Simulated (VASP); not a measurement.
# Ga2Os (Fddd) in VASP: further runs

The runs below take Ga2Os through single point, with PBEsol.

Everything below comes from runs of VASP 6.6.1. Logs are shortened: lines on timing, memory, paths and dates and some standing lists are left out, and cuts for length are marked.

**1. The cell of the first run**

Symmetry: Fddd, No. 70, orthorhombic system. Conventional cell: a = 4.498 Å, b = 7.722 Å, c = 8.401 Å, α = 90.00°, β = 90.00°, γ = 90.00°. Within 3.3 Å of Ga (site symmetry 2) lie 9 Ga at 2.46 to 3.07 Å and 5 Os at 2.47 to 2.59 Å. Os (site symmetry 222) has 10 Ga at 2.47 to 2.59 Å and 4 Os at 3.07 Å within 3.3 Å.

**2. Single point, PBEsol**

Contents of INCAR:

```
  PREC = Accurate
  ENCUT = 520
  EDIFF = 1E-6
  ISMEAR = 0
  SIGMA = 0.02
  LREAL = F
  LASPH = T
  NELM = 100
  ALGO = Normal
  ISIF = 2
  LWAVE = F
  LCHARG = F
  GGA = PS
  NBANDS = 43
```

Contents of KPOINTS:

```
regular mesh
0
Gamma
  8 8 8
```

Contents of POSCAR:

```
Ga2Os
1.0
    0.0000000000      3.8607757007      4.2005797676
    2.2488816656      0.0000000000      4.2005797676
    2.2488816656      3.8607757007      0.0000000000
Ga Os
4 2
Direct
    0.0844765961      0.4155234039      0.0844765961
    0.4155234039      0.0844765961      0.4155234039
    0.1655234039      0.8344765961      0.1655234039
    0.8344765961      0.1655234039      0.8344765961
    0.7500000000      0.7500000000      0.7500000000
    0.5000000000      0.5000000000      0.5000000000
```

Potentials or basis: VASP PAW PBE potentials, release 64 (Ga_d, Os).

Started as:

```bash
cat potpaw_PBE.64/Ga_d/POTCAR potpaw_PBE.64/Os/POTCAR > POTCAR
mpirun -np 1 vasp_std > vasp.out
```

OUTCAR:

```text
PREC = Accurate
   ENCUT = 520
   EDIFF = 1E-6
   ISMEAR = 0
   LREAL = F
   LASPH = T
   NELM = 100
   ISIF = 2
   GGA = PS

 ion  position               nearest neighbor table
   1  0.084  0.416  0.084-   3 2.46   3 2.46   6 2.47   6 2.47   2 2.56   5 2.58   5 2.59   5 2.59
                             2 2.60   2 2.60
   2  0.416  0.084  0.416-   4 2.46   4 2.46   6 2.47   6 2.47   1 2.56   5 2.58   5 2.59   5 2.59
                             1 2.60   1 2.60
   3  0.166  0.834  0.166-   1 2.46   1 2.46   5 2.47   5 2.47   4 2.56   6 2.58   6 2.59   6 2.59
                             4 2.60   4 2.60
   4  0.834  0.166  0.834-   2 2.46   2 2.46   5 2.47   5 2.47   3 2.56   6 2.58   6 2.59   6 2.59
                             3 2.60   3 2.60
   5  0.750  0.750  0.750-   4 2.47   3 2.47   3 2.47   4 2.47   1 2.58   2 2.58   2 2.59   1 2.59
                             2 2.59   1 2.59   6 3.07   6 3.07   6 3.07   6 3.07
   6  0.500  0.500  0.500-   1 2.47   2 2.47   1 2.47   2 2.47   3 2.58   4 2.58   4 2.59   3 2.59
                             4 2.59   3 2.59   5 3.07   5 3.07   5 3.07   5 3.07

  LATTYP: Found a face centered orthorhombic cell.
 ALAT       =     4.4977633312
 B/A-ratio  =     1.7167536024
 C/A-ratio  =     1.8678527340

  Lattice vectors:

 A1 = (   0.0000000000,   3.8607757007,   4.2005797676)
 A2 = (   2.2488816656,   0.0000000000,   4.2005797676)
 A3 = (   2.2488816656,   3.8607757007,   0.0000000000)

Analysis of symmetry for initial positions (statically):
=====================================================================
 Subroutine PRICEL returns:
 Original cell was already a primitive cell.

 Routine SETGRP: Setting up the symmetry group for a
 face centered orthorhombic supercell.

 Subroutine GETGRP returns: Found  8 space group operations
 (whereof  4 operations were pure point group operations)
 out of a pool of  8 trial point group operations.

The static configuration has the point symmetry D_2 .
 The point group associated with its full space group is D_2h.

Analysis of symmetry for dynamics (positions and initial velocities):
=====================================================================
 Subroutine PRICEL returns:
 Original cell was already a primitive cell.

 Routine SETGRP: Setting up the symmetry group for a
 face centered orthorhombic supercell.

 Subroutine GETGRP returns: Found  8 space group operations
 (whereof  4 operations were pure point group operations)
 out of a pool of  8 trial point group operations.

The dynamic configuration has the point symmetry D_2 .
 The point group associated with its full space group is D_2h.

 Subroutine INISYM returns: Found  8 space group operations
 (whereof  4 operations are pure point group operations),
 and found     1 'primitive' translations

----------------------------------------------------------------------------------------

                                     Primitive cell

  volume of cell :      72.9425

  direct lattice vectors                    reciprocal lattice vectors
     0.000000000  3.860775701  4.200579768    -0.222332730  0.129507653  0.119031188
     2.248881666  0.000000000  4.200579768     0.222332730 -0.129507653  0.119031188
     2.248881666  3.860775701  0.000000000     0.222332730  0.129507653 -0.119031188

  length of vectors
     5.705300991  4.764697171  4.468003778     0.283500439  0.283500439  0.283500439

  position of ions in fractional coordinates (direct lattice)
     0.084476596  0.415523404  0.084476596
     0.415523404  0.084476596  0.415523404
     0.165523404  0.834476596  0.165523404
     0.834476596  0.165523404  0.834476596
     0.750000000  0.750000000  0.750000000
     0.500000000  0.500000000  0.500000000

  ion indices of the primitive-cell ions
   primitive index   ion index
                 1           1
                 2           2
                 3           3
                 4           4
                 5           5
                 6           6

----------------------------------------------------------------------------------------

 KPOINTS: regular mesh

Automatic generation of k-mesh.
 Grid dimensions read from file:
 generate k-points for:    8    8    8

 Generating k-lattice:

  Cartesian coordinates                     Fractional coordinates (reciprocal lattice)
    -0.027791591  0.016188457  0.014878898     0.125000000  0.000000000  0.000000000
     0.027791591 -0.016188457  0.014878898    -0.000000000  0.125000000 -0.000000000
     0.027791591  0.016188457 -0.014878898     0.000000000  0.000000000  0.125000000

  Length of vectors
     0.035437555  0.035437555  0.035437555

  Shift w.r.t. Gamma in fractional coordinates (k-lattice)
     0.000000000  0.000000000  0.000000000

 Subroutine IBZKPT returns following result:
 ===========================================

 Found     95 irreducible k-points:

 Following reciprocal coordinates:
            Coordinates               Weight
  0.000000  0.000000  0.000000      1.000000
  0.125000  0.000000  0.000000      8.000000
  0.250000  0.000000  0.000000      8.000000
  0.375000  0.000000  0.000000      8.000000
  0.500000  0.000000  0.000000      4.000000
  0.125000  0.125000  0.000000      2.000000
[... 16 lines left out ...]
  0.250000  0.000000  0.125000      8.000000
  0.375000  0.000000  0.125000      8.000000
 [... further k-points ...]
   k-points           NKPTS =     95   k-points in BZ     NKDIM =     95   number of bands    NBANDS=     43
   number of dos      NEDOS =    301   number of ions     NIONS =      6
   total plane-waves  NPLWV =  54432
   dimension x,y,z NGX =    42 NGY =   36 NGZ =   36
   dimension x,y,z NGXF=    84 NGYF=   72 NGZF=   72
   ions per type =               4   2
   NGX,Y,Z   is equivalent  to a cutoff of  12.24, 12.56, 13.39 a.u.
   NGXF,Y,Z  is equivalent  to a cutoff of  24.48, 25.12, 26.79 a.u.
 SYSTEM =  unknown system
   PREC   = accura    normal or accurate (medium, high low for compatibility)
   ISTART =      0    job   : 0-new  1-cont  2-samecut
   ICHARG =      2    charge: 1-file 2-atom 10-const
   ISPIN  =      1    spin polarized calculation?
   LNONCOLLINEAR =      F non collinear calculations
   LSORBIT =      F    spin-orbit coupling
   LASPH  =      T    aspherical Exc in radial PAW
   ENCUT  =  520.0 eV  38.22 Ry    6.18 a.u.  10.61  8.86  8.31*2*pi/ulx,y,z
   NELM   =    100;   NELMIN=  2; NELMDL= -5     # of ELM steps
   EDIFF  = 0.1E-05   stopping-criterion for ELM
   LREAL  =      F    real-space projection
   EDIFFG = 0.1E-04   stopping-criterion for IOM
   NSW    =      0    number of steps for IOM
   IBRION =     -1    ionic relax: 0-MD 1-quasi-New 2-CG
   NFREE  =      0    steps in history (QN), initial steepest desc. (CG)
   ISIF   =      2    stress and relaxation
   ISYM   =      2    0-nonsym 1-usesym 2-fastsym
   POTIM  = 0.5000    time-step for ionic-motion
   TEBEG  =    0.0;   TEEND  =   0.0 temperature during run
   PSTRESS=    0.0 pullay stress
   NELECT =      68.0000    total number of electrons
   NUPDOWN=      -1.0000    fix difference up-down
   EMIN   =  10.00;   EMAX   =-10.00  energy-range for DOS
   EFERMI =   0.00;   METHOD = LEGACY
   ISMEAR =     0;   SIGMA  =   0.02  broadening in eV -4-tet -1-fermi 0-gaus
   EFERMI_NEDOS =   21; number of points for ismear=-14 and -15
   IALGO  =     38    algorithm
   IMIX   =      4    mixing-type and parameters
     AMIX     =   0.40;   BMIX     =  1.00
     AMIX_MAG =   1.60;   BMIX_MAG =  1.00
  volume/ion in A,a.u.               =      12.16        82.04
  Fermi-wavevector in a.u.,A,eV,Ry     =   1.599255  3.022153 34.798478  2.557616
  Thomas-Fermi vector in A             =   2.696576
   LORBIT       =      0    0 simple, 1 ext, 2 COOP (PROOUT), +10 PAW based schemes
   GGA     = PS    functional components
   LHFCALC =     F    Hartree Fock is set to
   AEXX    =    0.0000 exact exchange contribution
   IVDW    =     0    specifies the selected vdW correction
   LEPSILON=     F    determine dielectric tensor
   LRPA    =     F    only Hartree local field effects (RPA)
 non-spin polarized calculation
 Gauss-broadening in eV      SIGMA  =   0.02
  energy-cutoff  :      520.00
  volume of cell :       72.94
 maximum number of plane-waves:      1984
   NGX = 21   NGY = 17   NGZ = 17

 number of electron      68.0000010 magnetization

 Free energy of the ion-electron system (eV)
  ---------------------------------------------------
  ext. energy  EPLUGINS =         0.00000000
  ---------------------------------------------------
  free energy    TOTEN  =       -37.85947516 eV

  energy without entropy =      -37.85947516  energy(sigma->0) =      -37.85947516

 E-fermi :  10.2534     XC(G=0): -14.0512

 val. band max:       10.1541243784   @ k =   0.0000   0.0000   0.0000
 cond. band min:      11.0688497420   @ k =   0.5000   0.0000   0.0000
 fundamental gap:      0.9147253636
 Fermi energy:        10.2534162828

 k-point     1 :       0.0000    0.0000    0.0000
  band No.  band energies     occupation
      1      -5.2310      2.00000
      2      -5.2107      2.00000
      3      -5.0993      2.00000
      4      -5.0710      2.00000
      5      -4.9386      2.00000
      6      -4.9222      2.00000
[... 35 lines left out ...]
     42      14.7925      0.00000
     43      15.1528      0.00000

 k-point     2 :       0.1250    0.0000    0.0000
  band No.  band energies     occupation
      1      -5.2314      2.00000
      2      -5.1853      2.00000
      3      -5.1503      2.00000
      4      -5.0074      2.00000
      5      -4.9812      2.00000
      6      -4.9522      2.00000
[... 35 lines left out ...]
     42      16.0244      0.00000
     43      16.6237      0.00000

 k-point     3 :       0.2500    0.0000    0.0000
  band No.  band energies     occupation
      1      -5.2320      2.00000
      2      -5.1709      2.00000
      3      -5.1251      2.00000
      4      -5.0713      2.00000
      5      -5.0246      2.00000
      6      -4.9746      2.00000
[... 919 lines left out ...]
      6      -4.9914      2.00000
[... 35 lines left out ...]
     42      15.8105      0.00000
     43      17.1109      0.00000

 k-point    24 :       0.3750    0.0000    0.1250
  band No.  band energies     occupation
      1      -5.2296      2.00000
      2      -5.1818      2.00000
      3      -5.1277      2.00000
      4      -5.1239      2.00000
      5      -5.0230      2.00000
      6      -4.9983      2.00000
[... 35 lines left out ...]
     42      16.6457      0.00000
     43      18.6964      0.00000

 [... further k-points ...]

------------------------ aborting loop because EDIFF is reached ----------------------------------------

  FORCE on cell =-STRESS in cart. coord.  units (eV):
  Direction    XX          YY          ZZ          XY          YZ          ZX
  --------------------------------------------------------------------------------------
  -------------------------------------------------------------------------------------
  Total       18.6924870     18.6809423     18.7196184      0.0000000      0.0000000      0.0000000
  in kB      410.5795011    410.3259232    411.1754405      0.0000000      0.0000000      0.0000000
  external PRESSURE =     410.6936216 kB  Pullay stress =       0.0000000 kB

 VOLUME and BASIS-vectors are now :
 -----------------------------------------------------------------------------
  energy-cutoff  :      520.00
  volume of cell :       72.94
      direct lattice vectors                 reciprocal lattice vectors
     0.000000000  3.860775701  4.200579768    -0.222332730  0.129507653  0.119031188
     2.248881666  0.000000000  4.200579768     0.222332730 -0.129507653  0.119031188
     2.248881666  3.860775701  0.000000000     0.222332730  0.129507653 -0.119031188

 POSITION                                       TOTAL-FORCE (eV/Angst)
 -----------------------------------------------------------------------------------
      1.12444      0.65229      2.10029        -0.000000      0.010359     -0.000000
      1.12444      3.20849      2.10029        -0.000000     -0.010359     -0.000000
      2.24888      1.27810      4.20058         0.000000     -0.010359     -0.000000
      2.24888      6.44345      4.20058         0.000000      0.010359     -0.000000
      3.37332      5.79116      6.30087         0.000000     -0.000000      0.000000
      2.24888      3.86078      4.20058         0.000000     -0.000000     -0.000000
 -----------------------------------------------------------------------------------
    total drift:                                0.000000      0.000000      0.000000

  FREE ENERGIE OF THE ION-ELECTRON SYSTEM (eV)
  ---------------------------------------------------
  free  energy   TOTEN  =       -37.8594751626 eV

  energy  without entropy=      -37.8594751626  energy(sigma->0) =      -37.85947516
```

Run time: 2.9 min. Hardware: 1 thread of Intel Xeon 6975P-C (Granite Rapids), shared host; peak memory 0.38 GiB.

What came out:

```yaml
Free_energy: -37.8595 eV
Pressure: 41.1 GPa
Largest_force: 0.010 eV/Å
Band_gap_on_the_k_mesh: 0.91 eV (least direct gap 1.06 eV)
```

Forces in eV/Å, atoms in the order of the input:
```
Ga   0.000  0.010  0.000
Ga   0.000 -0.010  0.000
Ga   0.000 -0.010  0.000
Ga   0.000  0.010  0.000
Os   0.000  0.000  0.000
Os   0.000  0.000  0.000
```

Levels at points of the mesh, in eV from the valence-band top:
```tsv
k point	band 30	band 31	band 32	band 33	band 34	band 35	band 36	band 37	band 38	band 39
(0.00, 0.00, 0.00)	-3.66	-2.05	-1.50	-0.54	0.00	2.70	3.75	4.03	4.15	4.55
(0.50, 0.00, 0.00)	-2.44	-2.43	-2.08	-0.58	-0.14	0.91	1.32	2.70	3.98	5.31
(0.50, 0.50, 0.00)	-3.09	-1.47	-1.47	-1.30	-1.30	3.61	3.61	3.80	3.80	4.87
(0.50, 0.00, 0.50)	-3.32	-2.62	-2.62	-0.71	-0.71	2.85	2.85	3.23	3.23	4.41
(0.00, 0.50, 0.50)	-2.87	-2.59	-2.59	-1.00	-1.00	1.21	1.21	4.89	4.89	6.65
```

Caveat: the cell stands under pressure; the PAW data sets were made with another functional, which shifts forces and pressure a little; spin-orbit coupling is left out, which moves the levels of the heavy elements. A k mesh can miss the band edges.

**3. Single point, PBEsol**

Contents of INCAR:

```
SYSTEM = Ga2Os
ALGO = Normal
EDIFF = 1E-6
ENCUT = 520
GGA = PS
ISIF = 2
ISMEAR = 0
LASPH = .True.
LCHARG = .False.
LREAL = .False.
LWAVE = .False.
NBANDS = 43
NELM = 60
PREC = Accurate
SIGMA = 0.02
```

Contents of KPOINTS:

```
k-points
0
Gamma
  8 8 8
  0 0 0
```

POSCAR is that of step 2.

Potentials or basis: VASP PAW PBE potentials, release 64 (Ga_d, Os).

Started as:

```bash
cat potpaw_PBE.64/Ga_d/POTCAR potpaw_PBE.64/Os/POTCAR > POTCAR
mpirun -np 1 vasp_std > vasp.out
```

Wall time 3.1 min (1 thread of Intel Xeon 6975P-C (Granite Rapids), shared host); peak memory 0.38 GiB.

It converged, with:

- Free energy: -37.8595 eV
- Pressure: 41.1 GPa
- Largest force: 0.010 eV/Å
- Band gap on the k mesh: 0.91 eV (least direct gap 1.06 eV)

Forces on the atoms (eV/Å):
```
Ga   0.000  0.010  0.000
Ga   0.000 -0.010  0.000
Ga   0.000 -0.010  0.000
Ga   0.000  0.010  0.000
Os   0.000  0.000  0.000
Os   0.000  0.000  0.000
```

Levels at points of the mesh, in eV from the valence-band top:
| k point | band 30 | band 31 | band 32 | band 33 | band 34 | band 35 | band 36 | band 37 | band 38 | band 39 |
| --- | --- | --- | --- | --- | --- | --- | --- | --- | --- | --- |
| (0.00, 0.00, 0.00) | -3.66 | -2.05 | -1.50 | -0.54 | 0.00 | 2.70 | 3.75 | 4.03 | 4.15 | 4.55 |
| (0.50, 0.00, 0.00) | -2.44 | -2.43 | -2.08 | -0.58 | -0.14 | 0.91 | 1.32 | 2.70 | 3.98 | 5.31 |
| (0.50, 0.50, 0.00) | -3.09 | -1.47 | -1.47 | -1.30 | -1.30 | 3.61 | 3.61 | 3.80 | 3.80 | 4.87 |
| (0.50, 0.00, 0.50) | -3.32 | -2.62 | -2.62 | -0.71 | -0.71 | 2.85 | 2.85 | 3.23 | 3.23 | 4.41 |
| (0.00, 0.50, 0.50) | -2.87 | -2.59 | -2.59 | -1.00 | -1.00 | 1.21 | 1.21 | 4.89 | 4.89 | 6.65 |

Caveat: the cell stands under pressure; the PAW data sets were made with another functional, which shifts forces and pressure a little; spin-orbit coupling is left out, which moves the levels of the heavy elements. A k mesh can miss the band edges.

**4. Single point, PBEsol**

This run uses another cell than the first one, of 12.91 Å³/atom.

Contents of INCAR:

```
ALGO = Normal ; EDIFF = 1E-7
ENCUT = 520 ; GGA = PS
ISIF = 2 ; ISMEAR = 0
LASPH = T ; LCHARG = F
LREAL = F ; LWAVE = F
NBANDS = 43 ; NELM = 80
PREC = Accurate ; SIGMA = 0.02
```

Contents of KPOINTS:

```
k-points
0
Gamma
  8 8 8
```

Contents of POSCAR:

```
Ga2Os
1.0
    0.0000000000      3.9578853277      4.2664576016
    2.2932996082      0.0000000000      4.2664576016
    2.2932996082      3.9578853277      0.0000000000
Ga Os
4 2
Direct
    0.0837656727      0.4162343273      0.0837656727
    0.4162343273      0.0837656727      0.4162343273
    0.1662343273      0.8337656727      0.1662343273
    0.8337656727      0.1662343273      0.8337656727
    0.7500000000      0.7500000000      0.7500000000
    0.5000000000      0.5000000000      0.5000000000
```

Started as:

```bash
cat potpaw_PBE.64/Ga_d/POTCAR potpaw_PBE.64/Os/POTCAR > POTCAR
mpirun -np 1 vasp_std > vasp.out
```

Run time: 3.2 min. Hardware: 1 thread of Intel Xeon 6975P-C (Granite Rapids), shared host; peak memory 0.41 GiB.

Results (log left out):

```yaml
Free_energy: -38.7151 eV
Pressure: 20.7 GPa
Largest_force: 0.008 eV/Å
Band_gap_on_the_k_mesh: 0.84 eV (least direct gap 1.00 eV)
```

Forces in eV/Å, atoms in the order of the input:
```
Ga   0.000  0.008  0.000
Ga   0.000 -0.008  0.000
Ga   0.000 -0.008  0.000
Ga   0.000  0.008  0.000
Os   0.000  0.000  0.000
Os   0.000  0.000  0.000
```

Stress tensor (GPa, compression positive):
```
20.59  0.00  0.00
 0.00 20.74  0.00
 0.00  0.00 20.76
```

Levels at points of the mesh, in eV from the valence-band top:
```tsv
k point	band 31	band 32	band 33	band 34	band 35	band 36	band 37	band 38
(0.00, 0.00, 0.00)	-1.92	-1.56	-0.51	0.00	2.45	3.51	3.80	3.82
(0.50, 0.00, 0.00)	-2.27	-1.91	-0.55	-0.15	0.85	1.25	2.42	3.78
(0.50, 0.50, 0.00)	-1.43	-1.43	-1.18	-1.18	3.30	3.30	3.55	3.55
(0.50, 0.00, 0.50)	-2.44	-2.44	-0.68	-0.68	2.66	2.66	2.97	2.97
(0.00, 0.50, 0.50)	-2.41	-2.41	-0.93	-0.93	1.12	1.12	4.53	4.53
```

Caveat: the cell stands under pressure; the PAW data sets were made with another functional, which shifts forces and pressure a little; spin-orbit coupling is left out, which moves the levels of the heavy elements. A k mesh can miss the band edges.
